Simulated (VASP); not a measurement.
# Ge: molecular dynamics at constant pressure

Ge, Fd-3m (no. 227), 8 atoms in the cell. PBE, molecular dynamics; PAW potentials Ge_d (PBE set).

Ensemble: NpzT; Target temperature (K): 300; Target pressure (GPa): 5.

## Input

INCAR:
```
SYSTEM = Ge
  GGA = PE
  PREC = Normal
  ENCUT = 410
  EDIFF = 1E-5
  NELMIN = 4
  NELM = 60
  ALGO = Normal
  LREAL = Auto
  LASPH = .TRUE.
  ISMEAR = 0
  SIGMA = 0.05
  ISYM = 0
  LWAVE = .FALSE.
  LCHARG = .FALSE.
  IBRION = 0
  NSW = 100
  POTIM = 3.0
  TEBEG = 300
  TEEND = 300
  ISIF = 3
  MDALGO = 3
  LANGEVIN_GAMMA = 10
  LANGEVIN_GAMMA_L = 10
  PMASS = 50
  PSTRESS = 50
  RANDOM_SEED = 996277 0 0
  LATTICE_CONSTRAINTS = .FALSE. .FALSE. .TRUE.
  KPAR = 4
  NCORE = 2
```

KPOINTS:
```
k-points
0
Monkhorst-Pack
  2 2 2
```

POSCAR:
```
Ge
1.0
    5.6578200000      0.0000000000      0.0000000000
    0.0000000000      5.6578200000      0.0000000000
    0.0000000000      0.0000000000      5.6578200000
Ge
8
Direct
    0.2500000000      0.2500000000      0.2500000000
    0.5000000000      0.0000000000      0.5000000000
    0.2500000000      0.7500000000      0.7500000000
    0.5000000000      0.5000000000      0.0000000000
    0.7500000000      0.2500000000      0.7500000000
    0.0000000000      0.0000000000      0.0000000000
    0.7500000000      0.7500000000      0.2500000000
    0.0000000000      0.5000000000      0.5000000000
```

Commands:
```
cat potpaw_PBE.64/Ge_d/POTCAR > POTCAR
mpirun -np 8 vasp_std > vasp.out
```

## Result

- Mean volume (Å³/atom): 22.350
- Mean lengths of the cell vectors (Å): 5.658, 5.658, 5.586
- Mean temperature of atoms and cell together (K): 188
- Electronic steps per ionic step after the first: 5.8

REPORT:
```
MDALGO =   3
        LANGEVIN_GAMMA =    10.000
      LANGEVIN_GAMMA_L =    10.000
               SCALING =       0
                 CNEXP =     9.000   14.000
                 PMASS =    50.00000
   LATTICE_CONSTRAINTS =   F F T (X,Y,Z) = 1 degree(s) of freedom
           RANDOM_SEED =            996277                0                0

   original number of atomic DOF:         24
   number of independent constraints:      0
   number of active DOF:                  24

========================================
         MD step No.       1
========================================

  Atomic velocities initialized by STEP_tb

  Lattice velocities initialized by STEP_tb

   p_b>     50.000     32.675      1.830     34.505

   t_b>    300.000    276.251    219.439    273.979

  >Energies
                    E_tot             E_pot             E_kin               EPS                ES
   e_b>   -0.29167238E+02   -0.29462361E+02    0.29512248E+00    0.00000000E+00    0.00000000E+00

           RANDOM_SEED =            996277              132                0

[... steps left out ...]

========================================
         MD step No.     100
========================================

   p_b>     50.000     53.725      0.695     54.420

   t_b>    300.000    106.566      4.412    102.480

  >Energies
                    E_tot             E_pot             E_kin               EPS                ES
   e_b>   -0.29184560E+02   -0.29294949E+02    0.11038841E+00    0.00000000E+00    0.00000000E+00

           RANDOM_SEED =            996277             6666                0
```

OSZICAR:
```
N       E                     dE             d eps       ncg     rms          rms(c)
DAV:   1     0.129272328158E+04    0.12927E+04   -0.44633E+04   606   0.412E+03
DAV:   2     0.215934878775E+03   -0.10768E+04   -0.10474E+04   536   0.977E+02
DAV:   3    -0.117256390511E+02   -0.22766E+03   -0.21910E+03   550   0.243E+02
DAV:   4    -0.346777933012E+02   -0.22952E+02   -0.21839E+02   640   0.816E+01
DAV:   5    -0.354809594112E+02   -0.80317E+00   -0.79819E+00   616   0.161E+01    0.672E+00
DAV:   6    -0.352329492708E+02    0.24801E+00   -0.30680E-01   624   0.282E+00    0.394E+00
DAV:   7    -0.351021555890E+02    0.13079E+00   -0.24302E-01   696   0.288E+00    0.291E-01
DAV:   8    -0.351113030429E+02   -0.91475E-02   -0.27527E-02   640   0.335E+00    0.181E-01
DAV:   9    -0.351141229785E+02   -0.28199E-02   -0.38873E-03   816   0.150E+00    0.408E-02
DAV:  10    -0.351143907538E+02   -0.26778E-03   -0.90004E-04   736   0.304E-01    0.161E-02
DAV:  11    -0.351144185706E+02   -0.27817E-04   -0.19454E-04   600   0.333E-01    0.821E-03
DAV:  12    -0.351144211806E+02   -0.26100E-05   -0.21970E-05   472   0.192E-01
[... left out ...]
     99 T=    99. E= -.29193938E+02 F= -.29300866E+02 E0= -.29300866E+02  EK= 0.10693E+00 SP= 0.00E+00 SK= 0.00E+00
[... last step whole ...]
       N       E                     dE             d eps       ncg     rms          rms(c)
DAV:   1    -0.347942837815E+02    0.86722E-02   -0.25375E-01   680   0.307E+00    0.697E-02
DAV:   2    -0.347953758539E+02   -0.10921E-02   -0.11772E-02   608   0.742E-01    0.413E-02
DAV:   3    -0.347953887015E+02   -0.12848E-04   -0.52901E-04   656   0.489E-01    0.266E-02
DAV:   4    -0.347953796755E+02    0.90260E-05   -0.10882E-04   624   0.358E-01    0.106E-02
DAV:   5    -0.347953829497E+02   -0.32742E-05   -0.56718E-05   472   0.147E-01
    100 T=   102. E= -.29184560E+02 F= -.29294949E+02 E0= -.29294949E+02  EK= 0.11039E+00 SP= 0.00E+00 SK= 0.00E+00
```

Limits: 300 fs of 8 atoms are too short for converged averages.

VASP 6.6.1 took 246 s on 8 cores (Intel Xeon Platinum 8259CL @ 2.50GHz (Skylake/Cascade Lake)), a shared host.
